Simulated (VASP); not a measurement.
# KMgH3 (Pm-3m) in VASP: further runs

KMgH3 is run at these levels: LDA; tasks: single point.

Everything below comes from runs of VASP 6.6.1. Logs are shortened: lines on timing, memory, paths and dates and some standing lists are left out, and cuts for length are marked.

## 1. The cell of the first run

Symmetry: Pm-3m, No. 221, cubic system. The conventional cell has a = 4.025 Å, b = 4.025 Å, c = 4.025 Å, α = 90.00°, β = 90.00°, γ = 90.00°. Within 3.7 Å of K (site symmetry m-3m) lie 12 H at 2.85 Å and 8 Mg at 3.49 Å. Within 2.7 Å of Mg (site symmetry m-3m) lie 6 H at 2.01 Å. Within 2.7 Å of H (site symmetry 4/mmm) lie 2 Mg at 2.01 Å.

## 2. Single point, LDA

INCAR

```
ALGO     = Normal         # electronic algorithm
EDIFF    = 1E-7           # SCF threshold, eV
ENCUT    = 520            # plane-wave cutoff, eV
GGA      = CA             # functional
ISIF     = 2              # what is computed and relaxed
ISMEAR   = 0              # smearing method
LASPH    = T              # aspherical terms in the spheres
LCHARG   = T              # write CHGCAR
LELF     = T              # ELF
LREAL    = F              # projectors in reciprocal space
LUSENCCL = F            
LVHAR    = T            
LWAVE    = F              # write WAVECAR
NBANDS   = 15             # bands
NELM     = 60             # most SCF steps
PREC     = Accurate       # precision mode
SIGMA    = 0.01           # smearing width, eV
```

KPOINTS

```
k-points
0
Gamma
  2 2 2
```

POSCAR

```
KMgH3
1.0
    4.0250000000      0.0000000000      0.0000000000
    0.0000000000      4.0250000000      0.0000000000
    0.0000000000      0.0000000000      4.0250000000
K Mg H
1 1 3
Direct
    0.0000000000      0.0000000000      0.0000000000
    0.5000000000      0.5000000000      0.5000000000
    0.0000000000      0.5000000000      0.5000000000
    0.5000000000      0.0000000000      0.5000000000
    0.5000000000      0.5000000000      0.0000000000
```

Potentials or basis: VASP PAW LDA potentials, release 64 (K_sv, Mg, H).

On the command line:

```
$ cat potpaw_LDA.64/K_sv/POTCAR potpaw_LDA.64/Mg/POTCAR potpaw_LDA.64/H/POTCAR > POTCAR
$ mpirun -np 1 vasp_std > vasp.out
```

OUTCAR:

```text
EDIFF = 1E-7
   ENCUT = 520
   GGA = CA
   ISIF = 2
   ISMEAR = 0
   LASPH = T
   LREAL = F
   NELM = 60
   PREC = Accurate

 ion  position               nearest neighbor table
   1  0.000  0.000  0.000-   2 3.49   2 3.49   2 3.49   2 3.49   2 3.49   2 3.49   2 3.49   2 3.49

   2  0.500  0.500  0.500-   3 2.01   4 2.01   5 2.01   5 2.01   4 2.01   3 2.01   1 3.49   1 3.49
                             1 3.49   1 3.49   1 3.49   1 3.49   1 3.49   1 3.49
   3  0.000  0.500  0.500-   2 2.01   2 2.01
   4  0.500  0.000  0.500-   2 2.01   2 2.01
   5  0.500  0.500  0.000-   2 2.01   2 2.01

  LATTYP: Found a simple cubic cell.
 ALAT       =     4.0250000000

  Lattice vectors:

 A1 = (   4.0250000000,   0.0000000000,   0.0000000000)
 A2 = (   0.0000000000,   4.0250000000,   0.0000000000)
 A3 = (   0.0000000000,   0.0000000000,   4.0250000000)

Analysis of symmetry for initial positions (statically):
=====================================================================
 Subroutine PRICEL returns:
 Original cell was already a primitive cell.

 Routine SETGRP: Setting up the symmetry group for a
 simple cubic supercell.

 Subroutine GETGRP returns: Found 48 space group operations
 (whereof 48 operations were pure point group operations)
 out of a pool of 48 trial point group operations.

The static configuration has the point symmetry O_h .

Analysis of symmetry for dynamics (positions and initial velocities):
=====================================================================
 Subroutine PRICEL returns:
 Original cell was already a primitive cell.

 Routine SETGRP: Setting up the symmetry group for a
 simple cubic supercell.

 Subroutine GETGRP returns: Found 48 space group operations
 (whereof 48 operations were pure point group operations)
 out of a pool of 48 trial point group operations.

The dynamic configuration has the point symmetry O_h .

 Subroutine INISYM returns: Found 48 space group operations
 (whereof 48 operations are pure point group operations),
 and found     1 'primitive' translations

----------------------------------------------------------------------------------------

                                     Primitive cell

  volume of cell :      65.2075

  direct lattice vectors                    reciprocal lattice vectors
     4.025000000  0.000000000  0.000000000     0.248447205  0.000000000  0.000000000
     0.000000000  4.025000000  0.000000000     0.000000000  0.248447205  0.000000000
     0.000000000  0.000000000  4.025000000     0.000000000  0.000000000  0.248447205

  length of vectors
     4.025000000  4.025000000  4.025000000     0.248447205  0.248447205  0.248447205

  position of ions in fractional coordinates (direct lattice)
     0.000000000  0.000000000  0.000000000
     0.500000000  0.500000000  0.500000000
     0.000000000  0.500000000  0.500000000
     0.500000000  0.000000000  0.500000000
     0.500000000  0.500000000  0.000000000

  ion indices of the primitive-cell ions
   primitive index   ion index
                 1           1
                 2           2
                 3           3
                 4           4
                 5           5

----------------------------------------------------------------------------------------

 KPOINTS: k-points

Automatic generation of k-mesh.
 Grid dimensions read from file:
 generate k-points for:    2    2    2

 Generating k-lattice:

  Cartesian coordinates                     Fractional coordinates (reciprocal lattice)
     0.124223602  0.000000000  0.000000000     0.500000000  0.000000000  0.000000000
     0.000000000  0.124223602  0.000000000     0.000000000  0.500000000  0.000000000
     0.000000000  0.000000000  0.124223602     0.000000000  0.000000000  0.500000000

  Length of vectors
     0.124223602  0.124223602  0.124223602

  Shift w.r.t. Gamma in fractional coordinates (k-lattice)
     0.000000000  0.000000000  0.000000000

 Subroutine IBZKPT returns following result:
 ===========================================

 Found      4 irreducible k-points:

 Following reciprocal coordinates:
            Coordinates               Weight
  0.000000  0.000000  0.000000      1.000000
  0.500000  0.000000  0.000000      3.000000
  0.500000  0.500000  0.000000      3.000000
  0.500000  0.500000  0.500000      1.000000
   k-points           NKPTS =      4   k-points in BZ     NKDIM =      4   number of bands    NBANDS=     15
   number of dos      NEDOS =    301   number of ions     NIONS =      5
   total plane-waves  NPLWV =  27000
   dimension x,y,z NGX =    30 NGY =   30 NGZ =   30
   dimension x,y,z NGXF=    60 NGYF=   60 NGZF=   60
   ions per type =               1   1   3
   NGX,Y,Z   is equivalent  to a cutoff of  12.39, 12.39, 12.39 a.u.
   NGXF,Y,Z  is equivalent  to a cutoff of  24.78, 24.78, 24.78 a.u.
 SYSTEM =  unknown system
   PREC   = accura    normal or accurate (medium, high low for compatibility)
   ISTART =      0    job   : 0-new  1-cont  2-samecut
   ICHARG =      2    charge: 1-file 2-atom 10-const
   ISPIN  =      1    spin polarized calculation?
   LNONCOLLINEAR =      F non collinear calculations
   LSORBIT =      F    spin-orbit coupling
   LASPH  =      T    aspherical Exc in radial PAW
   ENCUT  =  520.0 eV  38.22 Ry    6.18 a.u.   7.48  7.48  7.48*2*pi/ulx,y,z
   NELM   =     60;   NELMIN=  2; NELMDL= -5     # of ELM steps
   EDIFF  = 0.1E-06   stopping-criterion for ELM
   LREAL  =      F    real-space projection
   EDIFFG = 0.1E-05   stopping-criterion for IOM
   NSW    =      0    number of steps for IOM
   IBRION =     -1    ionic relax: 0-MD 1-quasi-New 2-CG
   NFREE  =      0    steps in history (QN), initial steepest desc. (CG)
   ISIF   =      2    stress and relaxation
   ISYM   =      2    0-nonsym 1-usesym 2-fastsym
   POTIM  = 0.5000    time-step for ionic-motion
   TEBEG  =    0.0;   TEEND  =   0.0 temperature during run
   PSTRESS=    0.0 pullay stress
   NELECT =      14.0000    total number of electrons
   NUPDOWN=      -1.0000    fix difference up-down
   EMIN   =  10.00;   EMAX   =-10.00  energy-range for DOS
   EFERMI =   0.00;   METHOD = LEGACY
   ISMEAR =     0;   SIGMA  =   0.01  broadening in eV -4-tet -1-fermi 0-gaus
   EFERMI_NEDOS =   21; number of points for ismear=-14 and -15
   IALGO  =     38    algorithm
   IMIX   =      4    mixing-type and parameters
     AMIX     =   0.40;   BMIX     =  1.00
     AMIX_MAG =   1.60;   BMIX_MAG =  1.00
  volume/ion in A,a.u.               =      13.04        88.01
  Fermi-wavevector in a.u.,A,eV,Ry     =   0.980283  1.852467 13.074593  0.960955
  Thomas-Fermi vector in A             =   2.111202
   LORBIT       =      0    0 simple, 1 ext, 2 COOP (PROOUT), +10 PAW based schemes
   GGA     = CA    functional components
   LHFCALC =     F    Hartree Fock is set to
   AEXX    =    0.0000 exact exchange contribution
   IVDW    =     0    specifies the selected vdW correction
   LEPSILON=     F    determine dielectric tensor
   LRPA    =     F    only Hartree local field effects (RPA)
 non-spin polarized calculation
 Gauss-broadening in eV      SIGMA  =   0.01
  energy-cutoff  :      520.00
  volume of cell :       65.21
 maximum number of plane-waves:      1791
 NGX is ok and might be reduce to    30
   NGX = 15   NGY = 15   NGZ = 15

 number of electron      13.9999997 magnetization

 Free energy of the ion-electron system (eV)
  ---------------------------------------------------
  ext. energy  EPLUGINS =         0.00000000
  ---------------------------------------------------
  free energy    TOTEN  =       -14.95941948 eV

  energy without entropy =      -14.95941948  energy(sigma->0) =      -14.95941948

 E-fermi :  -0.1657     XC(G=0):  -8.8021

 val. band max:       -0.2293199565   @ k =   0.5000   0.0000   0.0000
 cond. band min:       1.7783055144   @ k =   0.5000   0.5000   0.5000
 fundamental gap:      2.0076254709
 Fermi energy:        -0.1656716256

 k-point     1 :       0.0000    0.0000    0.0000
  band No.  band energies     occupation
      1     -29.0486      2.00000
      2     -12.7445      2.00000
      3     -12.7445      2.00000
      4     -12.7445      2.00000
      5      -5.8864      2.00000
      6      -0.7319      2.00000
      7      -0.7319      2.00000
      8       5.2138      0.00000
      9       5.2138      0.00000
     10       5.2138      0.00000
     11       7.5504      0.00000
     12       7.5504      0.00000
     13       8.4418      0.00000
     14       8.4418      0.00000
     15       8.4418      0.00000

 k-point     2 :       0.5000    0.0000    0.0000
  band No.  band energies     occupation
      1     -29.0354      2.00000
      2     -13.0039      2.00000
      3     -12.7227      2.00000
      4     -12.7227      2.00000
      5      -4.1871      2.00000
      6      -3.1346      2.00000
      7      -0.2293      2.00000
      8       4.7658      0.00000
      9       4.7658      0.00000
     10       5.2330      0.00000
     11       7.0606      0.00000
     12       8.2531      0.00000
     13       8.8752      0.00000
     14       8.8752      0.00000
     15       8.9490      0.00000

 k-point     3 :       0.5000    0.5000    0.0000
  band No.  band energies     occupation
      1     -29.0232      2.00000
      2     -12.9393      2.00000
      3     -12.9393      2.00000
      4     -12.7024      2.00000
      5      -3.2727      2.00000
      6      -2.2434      2.00000
      7      -2.2434      2.00000
      8       2.9738      0.00000
      9       5.7556      0.00000
     10       6.2900      0.00000
     11       6.2900      0.00000
     12       7.3355      0.00000
     13       8.6895      0.00000
     14       8.6895      0.00000
     15       9.6869      0.00000

 k-point     4 :       0.5000    0.5000    0.5000
  band No.  band energies     occupation
      1     -29.0115      2.00000
      2     -12.8886      2.00000
      3     -12.8886      2.00000
      4     -12.8886      2.00000
      5      -2.4097      2.00000
      6      -2.4097      2.00000
      7      -2.4097      2.00000
      8       1.7783      0.00000
      9       5.0758      0.00000
     10       5.0758      0.00000
     11       5.0758      0.00000
     12       9.7443      0.00000
     13       9.7443      0.00000
     14       9.7443      0.00000
     15      10.0220      0.00000

------------------------ aborting loop because EDIFF is reached ----------------------------------------

  FORCE on cell =-STRESS in cart. coord.  units (eV):
  Direction    XX          YY          ZZ          XY          YZ          ZX
  --------------------------------------------------------------------------------------
  -------------------------------------------------------------------------------------
  Total       -1.1066596     -1.1066596     -1.1066596      0.0000000      0.0000000     -0.0000000
  in kB      -27.1911118    -27.1911118    -27.1911118      0.0000000      0.0000000     -0.0000000
  external PRESSURE =     -27.1911118 kB  Pullay stress =       0.0000000 kB

 VOLUME and BASIS-vectors are now :
 -----------------------------------------------------------------------------
  energy-cutoff  :      520.00
  volume of cell :       65.21
      direct lattice vectors                 reciprocal lattice vectors
     4.025000000  0.000000000  0.000000000     0.248447205  0.000000000  0.000000000
     0.000000000  4.025000000  0.000000000     0.000000000  0.248447205  0.000000000
     0.000000000  0.000000000  4.025000000     0.000000000  0.000000000  0.248447205

 POSITION                                       TOTAL-FORCE (eV/Angst)
 -----------------------------------------------------------------------------------
      0.00000      0.00000      0.00000         0.000000      0.000000      0.000000
      2.01250      2.01250      2.01250         0.000000      0.000000      0.000000
      0.00000      2.01250      2.01250         0.000000      0.000000      0.000000
      2.01250      0.00000      2.01250         0.000000      0.000000      0.000000
      2.01250      2.01250      0.00000         0.000000      0.000000      0.000000
 -----------------------------------------------------------------------------------
    total drift:                               -0.000000      0.000000     -0.000000

  FREE ENERGIE OF THE ION-ELECTRON SYSTEM (eV)
  ---------------------------------------------------
  free  energy   TOTEN  =       -14.9594194788 eV

  energy  without entropy=      -14.9594194788  energy(sigma->0) =      -14.95941948
```

It took 4.4 s on 1 × NVIDIA H100 80GB with 1 thread of Intel Xeon Platinum 8481C at 2.70GHz (Sapphire Rapids), shared host; peak memory 1.1 GiB.

What came out:

- Free energy: -14.9594 eV
- Pressure: -2.7 GPa
- Band gap on the k mesh: 2.01 eV, indirect (least direct gap 4.19 eV)

Caveat: the k points lie up to 0.78 Å⁻¹ apart. A hybrid or GW would open this gap; LDA tends to underestimate it.

## 3. Single point, LDA

This run uses another cell than the first one, of 13.69 Å³/atom, 1.050 times its volume.

INCAR

```
PREC = Accurate
ENCUT = 520
EDIFF = 1E-6
ISMEAR = 0
SIGMA = 0.01
LREAL = F
LASPH = T
NELM = 100
ALGO = Normal
ISIF = 2
LWAVE = F
LCHARG = F
NBANDS = 15
LUSENCCL = F
```

KPOINTS

```
regular mesh
0
Gamma
  3 3 3
```

Edit POSCAR of step 2 so:

```diff
@@ -2,5 +2,5 @@
 1.0
-    4.0250000000      0.0000000000      0.0000000000
-    0.0000000000      4.0250000000      0.0000000000
-    0.0000000000      0.0000000000      4.0250000000
+    4.0909953362      0.0000000000      0.0000000000
+    0.0000000000      4.0909953362      0.0000000000
+    0.0000000000      0.0000000000      4.0909953362
 K Mg H
```

Potentials or basis: VASP PAW LDA potentials, release 64 (K_sv, Mg, H).

On the command line:

```
$ cat potpaw_LDA.64/K_sv/POTCAR potpaw_LDA.64/Mg/POTCAR potpaw_LDA.64/H/POTCAR > POTCAR
$ mpirun -np 1 vasp_std > vasp.out
```

Run time: 3.4 s. Hardware: 1 × NVIDIA H100 80GB with 1 thread of Intel Xeon Platinum 8481C at 2.70GHz (Sapphire Rapids), shared host; peak memory 1.1 GiB.

Results (log left out):

```yaml
Free_energy: -15.0140 eV
Pressure: -4.5 GPa
Band_gap_on_the_k_mesh: 3.18 eV, indirect (least direct gap 4.76 eV)
```

Levels at points of the mesh, in eV from the valence-band top:
```tsv
k point	band 5	band 6	band 7	band 8	band 9	band 10
(0.00, 0.00, 0.00)	-5.33	-0.33	-0.33	5.45	5.45	5.45
```

Caveat: the k points lie up to 0.51 Å⁻¹ apart. A k mesh can miss the band edges.
